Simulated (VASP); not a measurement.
## A VASP study of InP (PBE + D3(BJ)): structure first, properties next

Aim: relax InP with PBE + D3(BJ), compute its properties on that cell and hold them against experiment. The steps: full relaxation (PBE + D3(BJ)), second relaxation, density, ELF and potential (PBE + D3(BJ)), band structure (PBE + D3(BJ)), density of states (PBE + D3(BJ)), zone-centre phonons (PBE + D3(BJ)), elastic constants (PBE + D3(BJ)), optical spectrum (PBE + D3(BJ)), core levels (PBE + D3(BJ)), band structure (PBE + D3(BJ) + SOC), band structure (HSE06) and band structure (TB-mBJ). The start is a cell from a database of measured crystal structures.

Calculated with VASP 6.6.1; PBE with D3(BJ); plane waves and PAW (In_d, P), in the first sound run; inputs show where later runs differ.

**What experiment says.**

For InP, zinc blende (bulk InP reference crystal), “Universal growth of ultra-thin III–V semiconductor single crystals” (2020, pmc:7414113) gives, by Raman, 532 nm excitation: Raman mode (TO, bulk) 306 cm⁻¹ [bulk reference spectrum shown in the supplement; assignment to TO implied by order].

## 1. The starting structure

Before any relaxation, the start is as follows. It takes space group F-43m (No. 216, cubic). The conventional cell has a = 5.869 Å, b = 5.869 Å, c = 5.869 Å, α = 90.00°, β = 90.00°, γ = 90.00°. In has 4 P at 2.54 Å nearest. P has 4 In at 2.54 Å nearest. Farther neighbours are not listed.

## 2. Full relaxation (PBE + D3(BJ))

The start need not lie at this functional's minimum. ISIF = 3 frees volume, shape and positions, and EDIFFG sets the threshold on forces and stress at which the search stops. PBE, the usual starting point, adds the gradient of the density. A dispersion term adds the long-range attraction that semilocal functionals lack. D3 with Becke-Johnson damping keeps a finite attraction at short range.

The input, INCAR:

```
SYSTEM = InP
PREC = Accurate
ENCUT = 400
EDIFF = 1E-06
NELM = 100
ISMEAR = 0
SIGMA = 0.05
LREAL = .FALSE.
ALGO = Normal
GGA = PE
IVDW = 12
NBANDS = 15
LORBIT = 11
LWAVE = .FALSE.
LCHARG = .FALSE.
KPAR = 2
IBRION = 2
NSW = 60
ISIF = 3
EDIFFG = -0.01
```

The input, POSCAR:

```
InP
1.0
    0.0000000000      2.9343500000      2.9343500000
    2.9343500000      0.0000000000      2.9343500000
    2.9343500000      2.9343500000      0.0000000000
In P
1 1
Direct
    0.0000000000      0.0000000000      0.0000000000
    0.2500000000      0.2500000000      0.2500000000
```

The input, KPOINTS:

```
Automatic mesh
0
Gamma
7 7 7
0 0 0
```

PAW data sets: In_d and P (PBE family, release 64).

On the command line:

```sh
mpirun -np 2 vasp_std
```

What it wrote:

```text
[banner, memory and clock lines left out]
running    2 mpi-ranks, on    1 nodes
 distrk:  each k-point on    1 cores,    2 groups
 distr:  one band on    1 cores,    1 groups

 POSCAR found type information on POSCAR InP
 POSCAR found :  2 types and       2 ions
 LDA part: xc-table for (Slater+PW92), standard interpolation
 POSCAR, INCAR and KPOINTS ok, starting setup
 FFT: planning ... GRIDC
 FFT: planning ... GRID_SOFT
 FFT: planning ... GRID
 WAVECAR not read
 entering main loop
       N       E                     dE             d eps       ncg     rms          rms(c)
DAV:   1     0.106788348022E+03    0.10679E+03   -0.73236E+03   600   0.112E+03
DAV:   2    -0.144428123200E+01   -0.10823E+03   -0.10390E+03   635   0.282E+02
DAV:   3    -0.861496590073E+01   -0.71707E+01   -0.71299E+01   817   0.767E+01
DAV:   4    -0.879610515864E+01   -0.18114E+00   -0.18110E+00   726   0.131E+01
DAV:   5    -0.880353188904E+01   -0.74267E-02   -0.74265E-02   918   0.220E+00    0.565E+00
DAV:   6    -0.840863856559E+01    0.39489E+00   -0.64809E-01   929   0.137E+01    0.343E+00
DAV:   7    -0.837987236800E+01    0.28766E-01   -0.17240E-01   844   0.341E+00    0.126E+00
DAV:   8    -0.838025158745E+01   -0.37922E-03   -0.15931E-02   769   0.161E+00    0.344E-01
DAV:   9    -0.838091802833E+01   -0.66644E-03   -0.15324E-03   782   0.462E-01    0.170E-01
DAV:  10    -0.838104457402E+01   -0.12655E-03   -0.23998E-04   934   0.185E-01    0.119E-01
DAV:  11    -0.838111344889E+01   -0.68875E-04   -0.78775E-05   677   0.764E-02    0.244E-02
DAV:  12    -0.838111587669E+01   -0.24278E-05   -0.12814E-05   810   0.550E-02    0.158E-02
DAV:  13    -0.838111615378E+01   -0.27709E-06   -0.10227E-06   496   0.691E-03
   1 F= -.90057089E+01 E0= -.90057089E+01  d E =-.900571E+01
 curvature:   0.00 expect dE= 0.000E+00 dE for cont linesearch  0.000E+00
 trial: gam= 0.00000 g(F)=  0.688E-47 g(S)=  0.437E-02 ort = 0.000E+00 (trialstep = 0.100E+01)
 search vector abs. value=  0.437E-02
 bond charge predicted
       N       E                     dE             d eps       ncg     rms          rms(c)
DAV:   1    -0.844420448780E+01   -0.63089E-01   -0.11957E+00   747   0.223E+01    0.148E+00
DAV:   2    -0.840199739655E+01    0.42207E-01   -0.80087E-02   754   0.652E+00    0.534E-01
DAV:   3    -0.839450483090E+01    0.74926E-02   -0.20948E-02   782   0.313E+00    0.320E-01
DAV:   4    -0.839452058692E+01   -0.15756E-04   -0.11603E-03   628   0.315E-01    0.251E-01
DAV:   5    -0.839434517935E+01    0.17541E-03   -0.12109E-04   679   0.104E-01    0.107E-01
DAV:   6    -0.839431351744E+01    0.31662E-04   -0.52240E-05   886   0.799E-02    0.134E-02
DAV:   7    -0.839431527864E+01   -0.17612E-05   -0.65332E-06   710   0.334E-02    0.434E-03
DAV:   8    -0.839431558255E+01   -0.30391E-06   -0.51140E-07   328   0.142E-02
   2 F= -.90067381E+01 E0= -.90067381E+01  d E =-.102915E-02
 trial-energy change:   -0.001029  1 .order   -0.001033   -0.004372    0.002307
 step:   0.6546(harm=  0.6546)  dis= 0.00000  next Energy=    -9.007140 (dE=-0.143E-02)
 bond charge predicted
       N       E                     dE             d eps       ncg     rms          rms(c)
DAV:   1    -0.839653821681E+01   -0.22229E-02   -0.13952E-01   747   0.740E+00    0.527E-01
DAV:   2    -0.839140145854E+01    0.51368E-02   -0.98705E-03   754   0.238E+00    0.182E-01
DAV:   3    -0.839054242022E+01    0.85904E-03   -0.23367E-03   782   0.106E+00    0.113E-01
DAV:   4    -0.839054553515E+01   -0.31149E-05   -0.12848E-04   614   0.104E-01    0.862E-02
DAV:   5    -0.839053827380E+01    0.72613E-05   -0.14165E-05   727   0.352E-02    0.328E-02
DAV:   6    -0.839054181183E+01   -0.35380E-05   -0.52207E-06   914   0.266E-02    0.535E-03
DAV:   7    -0.839054087066E+01    0.94117E-06   -0.48849E-07   321   0.945E-03
   3 F= -.90071360E+01 E0= -.90071360E+01  d E =-.142701E-02
 curvature:  -0.33 expect dE=-0.292E-06 dE for cont linesearch -0.292E-06
 trial: gam= 0.00000 g(F)=  0.232E-47 g(S)=  0.892E-06 ort =-0.624E-04 (trialstep = 0.931E+00)
 search vector abs. value=  0.892E-06
 reached required accuracy - stopping structural energy minimisation
```

Elapsed: 16 s, on 2 MPI ranks of AMD EPYC 7R43, shared host; peak memory 0.26 GiB.

The logs omit lines about the potential files and the build; timing stands in the text.

OUTCAR, selected parts (step 2):

```text
ion  position               nearest neighbor table
   1  0.000  0.000  0.000-   2 2.54   2 2.54   2 2.54   2 2.54
   2  0.250  0.250  0.250-   1 2.54   1 2.54   1 2.54   1 2.54

  LATTYP: Found a face centered cubic cell.
 ALAT       =     5.8687000000

 Subroutine GETGRP returns: Found 24 space group operations
 (whereof 24 operations were pure point group operations)

The static configuration has the point symmetry T_d .

 Found     20 irreducible k-points:

   k-points           NKPTS =     20   k-points in BZ     NKDIM =     20   number of bands    NBANDS=     15

   dimension x,y,z NGX =    28 NGY =   28 NGZ =   28
   dimension x,y,z NGXF=    56 NGYF=   56 NGZF=   56

   ENCUT  =  400.0 eV  29.40 Ry    5.42 a.u.   6.77  6.77  6.77*2*pi/ulx,y,z

   NELECT =      18.0000    total number of electrons

 k-points in reciprocal lattice and weights: Automatic mesh
   0.00000000  0.00000000  0.00000000       0.003
   0.14285714  0.00000000  0.00000000       0.023
   0.28571429  0.00000000  0.00000000       0.023
   0.42857143  0.00000000  0.00000000       0.023
   0.14285714  0.14285714  0.00000000       0.017
   0.28571429  0.14285714  0.00000000       0.070
   0.42857143  0.14285714  0.00000000       0.070
  -0.42857143  0.14285714  0.00000000       0.070
  -0.28571429  0.14285714  0.00000000       0.070
[...]
-0.42857143  0.42857143  0.14285714       0.070
  -0.28571429  0.42857143  0.14285714       0.070

 Edisp (eV)   -0.61242

 average (electrostatic) potential at core
       1 -95.7954       2 -82.8812

 E-fermi :   5.2601

 k-point     1 :       0.0000    0.0000    0.0000
  band No.  band energies     occupation
    ...
      5      -8.9913      2.00000
      6      -6.3895      2.00000
      7       5.0231      2.00000
      8       5.0231      2.00000
      9       5.0231      2.00000
     10       5.6489      0.00000
     11       9.1130      0.00000
     12       9.1130      0.00000
     13       9.1130      0.00000
     14      13.5311      0.00000
    ...

 k-point     2 :       0.1429    0.0000    0.0000
  band No.  band energies     occupation
    ...
      5      -8.9910      2.00000
      6      -6.1632      2.00000
      7       3.2110      2.00000
      8       4.7943      2.00000
      9       4.7943      2.00000
     10       6.6969      0.00000
     11       9.3396      0.00000
     12       9.4526      0.00000
     13       9.4526      0.00000
     14      13.7260      0.00000
    ...

 k-point     3 :       0.2857    0.0000    0.0000
  band No.  band energies     occupation
    ...
      5      -8.9870      2.00000
      6      -5.5494      2.00000
      7       1.1169      2.00000
      8       4.3809      2.00000
      9       4.3809      2.00000
     10       6.7184      0.00000
     11       9.8602      0.00000
     12       9.8602      0.00000
     13      10.7098      0.00000
     14      13.7493      0.00000
    ...

 Edisp (eV)   -0.61660

  Total      -0.00351    -0.00351    -0.00351     0.00000     0.00000    -0.00000
  in kB      -0.11000    -0.11000    -0.11000     0.00000     0.00000    -0.00000
  external pressure =       -0.11 kB  Pullay stress =        0.00 kB

  energy-cutoff  :      400.00
  volume of cell :       51.12
      direct lattice vectors                 reciprocal lattice vectors
    -0.000000000  2.945738747  2.945738747    -0.169736709  0.169736709  0.169736709
     2.945738747 -0.000000000  2.945738747     0.169736709 -0.169736709  0.169736709
     2.945738747  2.945738747 -0.000000000     0.169736709  0.169736709 -0.169736709

 POSITION                                       TOTAL-FORCE (eV/Angst)
 -----------------------------------------------------------------------------------
      0.00000      0.00000      0.00000        -0.000000     -0.000000     -0.000000
      1.47287      1.47287      1.47287         0.000000      0.000000      0.000000
 -----------------------------------------------------------------------------------
    total drift:                                0.000000      0.000000     -0.000000

  FREE ENERGIE OF THE ION-ELECTRON SYSTEM (eV)
  ---------------------------------------------------
  free  energy   TOTEN  =        -9.0071359577 eV

  energy  without entropy=       -9.0071359577  energy(sigma->0) =       -9.00713596

 reached required accuracy - stopping structural energy minimisation

 total charge
# of ion       s       p       d       tot
------------------------------------------
    1        0.826   0.752   9.898  11.476
    2        1.031   1.489   0.000   2.520
--------------------------------------------------
tot          1.857   2.241   9.898  13.995

[... 3 further parts left out ...]
```

The gap is read on the k-mesh alone, so it is an upper bound where the band edges lie off the mesh, and a coarse mesh can show a gap where there is none. The run keeps the 24 symmetry operations of its start, so it cannot find a distortion of lower symmetry.

The steps of the relaxation:

```csv
step,energy less that of the first step (eV),largest force (eV/Å),pressure (GPa),volume (Å³)
1,0.0000,0.0000,0.78,50.53
2,-0.0010,0.0000,-0.40,51.44
3,-0.0014,0.0000,-0.01,51.12
```

```csv
"conventional cell, symmetrised",before,after,change
a (Å),5.869,5.891,+0.4 %
b (Å),5.869,5.891,+0.4 %
c (Å),5.869,5.891,+0.4 %
volume (Å³/atom),25.27,25.56,+1.2 %
```

Final coordinates:

```
In P
1.0
     0.00000    2.94574    2.94574
     2.94574    0.00000    2.94574
     2.94574    2.94574    0.00000
In P
1 1
Direct
  0.00000 0.00000 0.00000
  0.25000 0.25000 0.25000
```

This step gave:

| Item | Value |
| --- | --- |
| electrons | 18 |
| bands | 15 |
| irreducible k-points | 20 |
| symmetry operations | 24 |
| free energy (TOTEN) | -9.007 eV |
| Fermi energy | 5.260 eV |
| pressure | -0.01100 GPa |
| metallic, judged on the points sampled | no |
| valence top at k | 0, 0, 0 |
| conduction bottom at k | 0, 0, 0 |
| least direct gap at k | 0, 0, 0 |
| SCF cycles over all ionic steps | 28 |
| gap on the k-mesh | 0.6258 eV |
| least direct gap on the k-mesh | 0.6258 eV |

It ends with forces that vanish by symmetry and a pressure of -0.01 GPa. The volume lies +1.2 % from that of the database's start.

## 3. Second relaxation

A relaxation keeps the plane waves of the cell it began with, so it is repeated from the new cell, on a basis made for it.

INCAR is that of step 2.

The input, POSCAR:

```
InP
1.0
    0.0000000000      2.9457387471      2.9457387471
    2.9457387471      0.0000000000      2.9457387471
    2.9457387471      2.9457387471      0.0000000000
In P
1 1
Direct
    0.0000000000      0.0000000000      0.0000000000
    0.2500000000      0.2500000000      0.2500000000
```

KPOINTS is that of step 2.

On the command line:

```sh
mpirun -np 2 vasp_std
```

What it wrote:

```text
[... set-up lines as in an earlier step ...]
 entering main loop
       N       E                     dE             d eps       ncg     rms          rms(c)
DAV:   1     0.104660001602E+03    0.10466E+03   -0.73123E+03   600   0.112E+03
DAV:   2    -0.205781064989E+01   -0.10672E+03   -0.10282E+03   663   0.277E+02
DAV:   3    -0.863102904663E+01   -0.65732E+01   -0.65452E+01   782   0.727E+01
DAV:   4    -0.879805659165E+01   -0.16703E+00   -0.16697E+00   736   0.131E+01
DAV:   5    -0.880809943533E+01   -0.10043E-01   -0.10043E-01   922   0.267E+00    0.556E+00
DAV:   6    -0.841692068113E+01    0.39118E+00   -0.64572E-01   921   0.135E+01    0.336E+00
DAV:   7    -0.838946723078E+01    0.27453E-01   -0.17000E-01   837   0.334E+00    0.125E+00
DAV:   8    -0.838991922463E+01   -0.45199E-03   -0.15563E-02   783   0.158E+00    0.327E-01
DAV:   9    -0.839056152746E+01   -0.64230E-03   -0.14630E-03   803   0.456E-01    0.168E-01
DAV:  10    -0.839070570728E+01   -0.14418E-03   -0.25287E-04   912   0.189E-01    0.118E-01
DAV:  11    -0.839077903681E+01   -0.73330E-04   -0.10208E-04   691   0.897E-02    0.388E-02
DAV:  12    -0.839077947549E+01   -0.43868E-06   -0.10082E-05   782   0.438E-02    0.146E-02
DAV:  13    -0.839077977410E+01   -0.29861E-06   -0.11218E-06   593   0.630E-03
   1 F= -.90073749E+01 E0= -.90073749E+01  d E =-.900737E+01
 curvature:   0.00 expect dE= 0.000E+00 dE for cont linesearch  0.000E+00
 trial: gam= 0.00000 g(F)=  0.887E-48 g(S)=  0.251E-07 ort = 0.000E+00 (trialstep = 0.100E+01)
 search vector abs. value=  0.252E-07
 reached required accuracy - stopping structural energy minimisation
```

The job ended after 9.6 s (2 MPI ranks; peak memory 0.26 GiB).

From OUTCAR (step 3):

```text
  LATTYP: Found a face centered cubic cell.
 ALAT       =     5.8914774942

The static configuration has the point symmetry T_d .

 Found     20 irreducible k-points:

   ENCUT  =  400.0 eV  29.40 Ry    5.42 a.u.   6.79  6.79  6.79*2*pi/ulx,y,z

   NELECT =      18.0000    total number of electrons

 E-fermi :   5.2599

 k-point     1 :       0.0000    0.0000    0.0000
  band No.  band energies     occupation
    ...
      5      -8.9915      2.00000
      6      -6.3896      2.00000
      7       5.0230      2.00000
      8       5.0230      2.00000
      9       5.0230      2.00000
     10       5.6487      0.00000
     11       9.1130      0.00000
     12       9.1130      0.00000
     13       9.1130      0.00000
     14      13.5306      0.00000
    ...

 k-point     2 :       0.1429    0.0000    0.0000
  band No.  band energies     occupation
    ...
      5      -8.9912      2.00000
      6      -6.1634      2.00000
      7       3.2109      2.00000
      8       4.7942      2.00000
      9       4.7942      2.00000
     10       6.6968      0.00000
     11       9.3394      0.00000
     12       9.4526      0.00000
     13       9.4527      0.00000
     14      13.7260      0.00000
    ...

 Edisp (eV)   -0.61660

  Total       0.00059     0.00059     0.00059     0.00000     0.00000     0.00000
  in kB       0.01847     0.01847     0.01847     0.00000     0.00000     0.00000
  external pressure =        0.02 kB  Pullay stress =        0.00 kB

  energy-cutoff  :      400.00
  volume of cell :       51.12
      direct lattice vectors                 reciprocal lattice vectors
     0.000000000  2.945738747  2.945738747    -0.169736709  0.169736709  0.169736709
     2.945738747  0.000000000  2.945738747     0.169736709 -0.169736709  0.169736709
     2.945738747  2.945738747  0.000000000     0.169736709  0.169736709 -0.169736709

 POSITION                                       TOTAL-FORCE (eV/Angst)
 -----------------------------------------------------------------------------------
      0.00000      0.00000      0.00000        -0.000000      0.000000      0.000000
      1.47287      1.47287      1.47287         0.000000     -0.000000     -0.000000
 -----------------------------------------------------------------------------------
    total drift:                                0.000000      0.000000      0.000000

  FREE ENERGIE OF THE ION-ELECTRON SYSTEM (eV)
  ---------------------------------------------------
  free  energy   TOTEN  =        -9.0073748612 eV

  energy  without entropy=       -9.0073748612  energy(sigma->0) =       -9.00737486

 total charge
# of ion       s       p       d       tot
------------------------------------------
    1        0.826   0.752   9.898  11.476
    2        1.031   1.489   0.000   2.520
--------------------------------------------------
tot          1.857   2.241   9.898  13.996

[... 5 parts as in an earlier step ...]

[... 6 further parts left out ...]
```

Little changed from the start: no atom moved by 0.005 Å and no cell edge by 0.1 %.

This step gave:

```yaml
pressure: 0.001847 GPa
scf_cycles_over_all_ionic_steps: 13
gap_on_the_k_mesh: 0.6257 eV
least_direct_gap_on_the_k_mesh: 0.6257 eV
```

It ends with forces that vanish by symmetry and a pressure of 0.00 GPa. The volume moved by under 0.01 %: the run met its threshold at the first step.

(Continued in part 2 of 7.)

[Lines on the potential files, build, host, timing and source positions are cut from VASP's logs without a mark.]

[Logs are printed without paths, hosts, clocks, repeated set-up lines and the standing remarks that a program may print on its own settings, such as how far it seeks lower states.]

[Hosts, paths, dates, database ids (printed as entryN), source tags and the programs' standing remarks are cut or masked in the printed files.]

[A measured line is paired with the nearest computed mode of its activity, which favours agreement.]

[In band tables of VASP the shares of atoms and orbitals are scaled to a sum of 1 inside the atoms' spheres.]
